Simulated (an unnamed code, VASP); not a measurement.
# Cross-check of InGaSe2 between VASP and the unnamed code

One calculation is typed for both programs; each brings its own data sets. How far apart do they land? Of the first pair: The structure shown is the start of the unnamed-code relaxation below; VASP solves that cell, so the two are compared at the walk's first step.

Main program and level: unnamed code; plane waves, with VASP 6.6.1 beside it; PBE.

**1. Starting point**

The cell holds 4 atoms: 1 In, 2 Se and 1 Ga. Its edges and angles: a = 6.722 Å, b = 3.881 Å, c = 33.707 Å, α = 90.0°, β = 90.0°, γ = 30.0°. As first built, before any earlier steps moved the atoms or strained the cell (in the runner's words): the Ga of the upper face replaced by In in a single layer of GaSe. Vacuum lies along c. The height across the vacuum is the one that the program set for its solve, not the one typed.

**2. The unnamed code: relaxation, PBE**

The unnamed code runs on its default PAW (the set named soft_2) files.

The two programs are compared at the cell with which this relaxation starts, whose forces are those of its first step.

input.yaml

```yaml
crystal:
  lattice:
    - [6.72237547, 0.0, 0.0]
    - [3.36118774, 1.94058264, 0.0]
    - [0.0, 0.0, 20.7757]
  atoms:
    - { symbol: In, position: [0.66666667, 0.0, 0.55801513] }
    - { symbol: Se, position: [0.0, 0.0, 0.38079081] }
    - { symbol: Se, position: [0.0, 0.0, 0.61920919] }
    - { symbol: Ga, position: [0.66666667, 0.0, 0.44198487] }
  periodic: [true, true, false]
kpoints:
  mp_grid: { grid: [13, 13, 1] }
scf:
  occupations: { method: fermi_dirac, width: 0.05 }
hamiltonian:
  xc: pbe
  pseudopotentials: { kind: paw }
output:
  forces: true
  stress: true
relax:
  f_tol: 0.02
  max_steps: 50
  cell: {}
```

Run with:

```sh
$ dft run input.yaml --threads 4 --pin off --max-ram 8192MiB --backend cpu --events-out ev --progress --plain --runs-dir out
```

Numbers of over 12 decimals in the logs are rounded to 6 here.

Output:

```text
Warning: crystal.periodic: the lattice vector that does not repeat stood 0.000° off the slab's normal, 20.776 Å along it as the deck builds it. The run solves the slab on a vector along the normal, 33.707 Å long, with every atom where it was (on the deck's vector they left 15.82 Å outside them, and the widest stretch free of ions among them is 2.41 Å). A fractional position that the run reports is one of the run's ce [...]
crystal.periodic: the lattice vector that does not repeat stood 0.000° off the slab's normal, 20.776 Å along it as the deck builds it. The run solves the slab on a vector along the normal, 33.707 Å long, with every atom where it was (on the deck's vector they left 15.82 Å outside them, and the widest stretch free of ions among them is 2.41 Å). A fractional position that the run reports is one of the run's cell, which [...]
Engine: dft, x86_64-unknown-linux-gnu
Pseudopotentials: kind: paw
Pseudopotential: In, paw, valence charge 13, recommended cutoff 420 eV (normal), In.paw
Pseudopotential: Se, paw, valence charge 16, recommended cutoff 420 eV (normal), Se.paw
Pseudopotential: Ga, paw, valence charge 13, recommended cutoff 420 eV (normal), Ga.paw
Functional definition: PBE
  parameter kappa = 0.804
  parameter beta = 0.066725
  exchange = pbe_x(kappa = kappa, mu = beta*pi^2/3)
  correlation = pbe_c(beta = beta)
Crystal: 4 atoms, lattice volume = 439.714 Å³
Basis set: ecut = 420 eV, 8681 PW (Γ), exchange–correlation on 90×54×480 points (8 copies of the dense FFT grid, shifted against one another)
Bands: 35, of which v1, the nominal top of the filled ones, is band 29 counted from 1 (28 counted from 0)
Symmetry: 6 space group operations
Space group: P3m1 (ITA 156), of the structure as read, at distance tolerance 7.6e-5 Å
k-points: 21 of 169 (time reversal used)
Non-local potential: In, projectors of the file, l = 0: 2, l = 1: 2, l = 2: 2, l = 3: 2
Non-local potential: Se, projectors of the file, l = 0: 2, l = 1: 2, l = 2: 3, l = 3: 1
Non-local potential: Ga, projectors of the file, l = 0: 2, l = 1: 2, l = 2: 3, l = 3: 1
PAW form: soft (Blöchl's): semilocal exchange-correlation on the pseudo side does not see the compensation charge
PAW one-centre angular grid: In, 590 points (default); XC on 64 Gauss nodes
PAW one-centre angular grid: Se, 590 points (default); XC on 64 Gauss nodes
PAW one-centre angular grid: Ga, 590 points (default); XC on 64 Gauss nodes
Initial density: superposition of atomic densities (neutral atoms: chi_scale 0, normalization atom), corrected by the library's trained network
Initial wavefunctions: pseudopotential atomic-orbital guess
Functional: x = pbe(κ = 0.804, μ = 0.219515), c = pbe(β = 0.066725)
SCF iter   1: F=—  HF=-20320.843210 eV  |F-HF|=—  |Δ(HF+E_count)|=         —  Δρ=1.14e-3  dr2=3.88e-2  ethr=1.77e-3  ⟨swp⟩=12.9  Hψ=4469  notcnv=0
[...]
SCF 3 converged in 8 iterations: F = -20321.149424 eV  dr2 = 4.14e-8
relax step   3: F+E_penalty+E_count = -20321.14942398 eV  Δ(F+E_penalty+E_count) = -4.755e-2 eV  max|allowed force component| = 7.439e-2 eV/Å  Δτ_max = 0.0502 Å  P = +0.320 N/m  Ω = 450.684 Å³  energy of the carried Pulay correction = -4.928e-4 eV  fix = [c, alpha, beta]  reactions: c +0.000 N/m  (8 SCF iters, dr2 threshold 4.00e-7 eV, accepted)
[...]
relax step   4: F+E_penalty+E_count = -20321.15066753 eV  Δ(F+E_penalty+E_count) = -1.244e-3 eV  max|allowed force component| = 1.531e-2 eV/Å  Δτ_max = 0.0084 Å  P = +0.149 N/m  Ω = 452.235 Å³  energy of the carried Pulay correction = -5.616e-4 eV  fix = [c, alpha, beta]  reactions: c +0.000 N/m  (6 SCF iters, dr2 threshold 3.46e-7 eV, accepted)
[...]
relax step   5: F+E_penalty+E_count = -20321.15083206 eV  Δ(F+E_penalty+E_count) = -1.645e-4 eV  max|allowed force component| = 7.391e-3 eV/Å  Δτ_max = 0.0022 Å  P = +0.024 N/m  Ω = 453.569 Å³  energy of the carried Pulay correction = -6.205e-4 eV  fix = [c, alpha, beta]  reactions: c +0.000 N/m  (6 SCF iters, dr2 threshold 2.47e-8 eV, accepted)
[...]
relax step   6: F+E_penalty+E_count = -20321.15141799 eV  Δ(F+E_penalty+E_count) = -5.859e-4 eV  max|allowed force component| = 7.242e-3 eV/Å  Δτ_max = 0.0000 Å  P = +0.021 N/m  Ω = 453.569 Å³  fix = [c, alpha, beta]  reactions: c +0.000 N/m  stress off target by 2.07e-2 N/m on what of the cell is left free  SCF on the basis re-selected at this cell (its energy is not comparable with the rows above)  (10 SCF iters)
basis re-selected at this cell: Δ(F+E_penalty+E_count) = -5.859e-4 eV, ΔP = -0.003 N/m vs the last step (what re-selecting the basis moved, of the pressure what is left beyond the Pulay correction that the steps carried, after the strain that the cell walked since its last selection, with what the two solves' SCF thresholds leave and, on support functions, any second-order correction that the steps lacked; it is no measure of the basis error at this ecutwfc). The dense FFT grid was sized anew with the basis: this SCF ran on 48×27×240 points, the steps before it on 45×27×240, so part of this shift can come from that change (see relax.cell in the input reference). [rest of the remark cut]
SCF converged after 10 iterations
Free energy (F): -20321.151418 eV
Harris-Foulkes:  -20321.151418 eV  (|F-HF|=1.01e-8)
Internal energy: -20321.151418 eV  (E = F + TS)
E sigma→0 (E₀):  -20321.151418 eV
Entropy (-TS):   -0.000000 eV (-0.000 meV/atom)
Fermi energy:    -5.122519 eV
--- Per-component energies (eV) ---
  E_band       = -1641.500731
  E_kinetic    = 593.337103
  E_local      = -143344.188627  (includes V_loc(G=0)·N_el)
  E_nonlocal   = -399.460855
  E_hartree    = 71068.942778
  E_xc         = -491.373518
  E_vxc        = -351.598031  (∫ρ·V_xc dr)
  E_paw        = -9966.775588  (= ΣΔE_a)
  E_vpaw       = -277.474581  (= ΣTr[D̂ρ^β])
  E_aug_tail   = -0.001292  (compensation charges beyond the density's cutoff)
  E_ewald      = 62218.368581
  E_smearing   = -0.000000  (= −TS)
  E_closure    = 0.000000  (closes the sum)
  Σ components = -20321.151418   (vs F -20321.151418, Δ=0.00e0)
--- Forces (eV/Å), atoms counted from 1 ---
  atom   1  In     0.00000000    -0.00000000    -0.00724219
  atom   2  Se    -0.00000000     0.00000000     0.00101973
  atom   3  Se    -0.00000000     0.00000000     0.00518578
  atom   4  Ga     0.00000000    -0.00000000     0.00103672
  max |Σ_I F_I| component: 3.13e-8 eV/Å
--- 2D stress c σ (N/m, compression-positive) ---
        0.020710      -0.000000       0.000000
       -0.000000       0.020710      -0.000000
        0.000000      -0.000000       0.000000
  P = ½ c Tr σ = 0.0207 N/m
--- Relaxed structure (5 steps of the walk, 5 accepted, 1 SCFs on fresh bases) ---
  F+E_penalty+E_count = -20321.15141799 eV   max|allowed force component| = 7.242e-3 eV/Å   (the final SCF, on the basis selected at the relaxed cell)
  cell:  # Å, volume = 453.5695 Å³
    - [6.827467, -8.795641130585223e-9, 0]
    - [3.413734, 1.970920, 0]
    - [0, 0, 33.706617474732]
  atoms:
    - { symbol: In, position: [0.666667, 1.855053439684896e-18, 0.345867] }
    - { symbol: Se, position: [1.9072722185361984e-17, -8.535077658116405e-19, 0.233822] }
    - { symbol: Se, position: [1.5822826873080942e-17, 4.021335202609924e-18, 0.385832] }
    - { symbol: Ga, position: [0.666667, -5.0228822161608495e-18, 0.267216] }
```

Run time: 30 s. Hardware: 4 threads of Intel Xeon Platinum 8559C (Emerald Rapids), shared host; peak memory 1 GiB.

**3. VASP: single point, PBE, start cell, pair 1**

The same cell, functional, mesh and smearing now go to VASP, with its own data sets.

Lines of VASP's logs that name or quote its potential files are left out.

INCAR

```
SYSTEM = InGaSe2
PREC = Accurate
ENCUT = 400
EDIFF = 1E-06
NELM = 120
ISMEAR = -1
SIGMA = 0.05
LREAL = .FALSE.
ALGO = Normal
GGA = PE
NBANDS = 25
LORBIT = 11
LWAVE = .FALSE.
LCHARG = .FALSE.
ISIF = 2
LDIPOL = .TRUE.
IDIPOL = 3
DIPOL = 0.5 0.5 0.308
LVHAR = .TRUE.
LASPH = .TRUE.
GGA_COMPAT = .FALSE.
EFERMI = MIDGAP
NELMDL = -8
KPAR = 2
```

POSCAR

```
InGaSe2
1.0
    6.7223750000      0.0000000000      0.0000000000
    3.3611880000      1.9405830000      0.0000000000
    0.0000000000      0.0000000000     33.7066170000
In Se Ga
1 2 1
Direct
    0.6666667658      0.0000000000      0.3439430009
    0.0000000000      0.0000000000      0.2347075057
    0.0000000000      0.0000000000      0.3816610845
    0.6666667658      0.0000000000      0.2724255893
```

KPOINTS

```
Automatic mesh
0
Gamma
13 13 1
0 0 0
```

Potentials, in the order of the species: In_d, Se and Ga_d (PBE family, release 64).

Run with:

```sh
$ mpirun -np 2 vasp_std
```

Output:

```text
[banner, memory and clock lines left out]
running    2 mpi-ranks, on    1 nodes
 distrk:  each k-point on    1 cores,    2 groups
 distr:  one band on    1 cores,    1 groups

 POSCAR found type information on POSCAR InSeGa
 POSCAR found :  3 types and       4 ions
 LDA part: xc-table for (Slater+PW92), standard interpolation
 POSCAR, INCAR and KPOINTS ok, starting setup
 FFT: planning ... GRIDC
 FFT: planning ... GRID_SOFT
 FFT: planning ... GRID
 WAVECAR not read
 entering main loop
       N       E                     dE             d eps       ncg     rms          rms(c)
DAV:   1     0.257832486535E+03    0.25783E+03   -0.13830E+04  1202   0.100E+03
DAV:   2     0.151831730760E+02   -0.24265E+03   -0.23746E+03  1279   0.260E+02
DAV:   3    -0.135915498190E+02   -0.28775E+02   -0.28596E+02  1366   0.105E+02
DAV:   4    -0.146333966026E+02   -0.10418E+01   -0.10399E+01  1370   0.243E+01
DAV:   5    -0.146642319000E+02   -0.30835E-01   -0.30827E-01  1513   0.372E+00
DAV:   6    -0.146658021284E+02   -0.15702E-02   -0.15702E-02  1612   0.709E-01
DAV:   7    -0.146658268216E+02   -0.24693E-04   -0.24693E-04  1636   0.856E-02
DAV:   8    -0.146658276775E+02   -0.85593E-06   -0.85608E-06  1388   0.152E-02    0.641E+00
DAV:   9    -0.143186556124E+02    0.34717E+00   -0.75517E-01  1420   0.144E+01    0.404E+00
DAV:  10    -0.142822923337E+02    0.36363E-01   -0.42265E-01  1729   0.738E+00    0.736E-01
DAV:  11    -0.142801247793E+02    0.21676E-02   -0.49609E-02  1505   0.284E+00    0.598E-01
DAV:  12    -0.142803322893E+02   -0.20751E-03   -0.60462E-03  1384   0.595E-01    0.295E-01
DAV:  13    -0.142803070825E+02    0.25207E-04   -0.97824E-04  1531   0.382E-01    0.885E-02
DAV:  14    -0.142803007186E+02    0.63639E-05   -0.41388E-04  1314   0.228E-01    0.266E-02
[...]
DAV:  18    -0.142804717808E+02   -0.92454E-04   -0.63229E-06   938   0.195E-02    0.310E-03
DAV:  19    -0.142805812029E+02   -0.10942E-03   -0.10187E-05  1011   0.193E-02    0.507E-03
DAV:  20    -0.142806210368E+02   -0.39834E-04   -0.14251E-06  1032   0.784E-03    0.189E-03
DAV:  21    -0.142806414261E+02   -0.20389E-04   -0.72709E-07   923   0.537E-03    0.576E-04
DAV:  22    -0.142806510459E+02   -0.96198E-05   -0.13598E-07   994   0.530E-03    0.614E-04
DAV:  23    -0.142806582152E+02   -0.71693E-05   -0.10996E-07   875   0.429E-03    0.310E-04
DAV:  24    -0.142806610756E+02   -0.28604E-05   -0.92578E-08   917   0.123E-03    0.205E-04
DAV:  25    -0.142806618592E+02   -0.78359E-06   -0.20386E-08   884   0.134E-03
   1 F= -.14280662E+02 E0= -.14280662E+02  d E =-.244843E-09
```

[end of part 1 of 2]

[Lines on the potential files, build, host, timing and source positions are cut from VASP's logs without a mark.]

[Logs are printed without paths, hosts, clocks, repeated set-up lines and the standing remarks that a program may print on its own settings, such as how far it seeks lower states.]

[Hosts, paths, dates, database ids (printed as entryN), source tags and the programs' standing remarks are cut or masked in the printed files.]

[VASP runs that did not converge can be left out without a line of their own.]
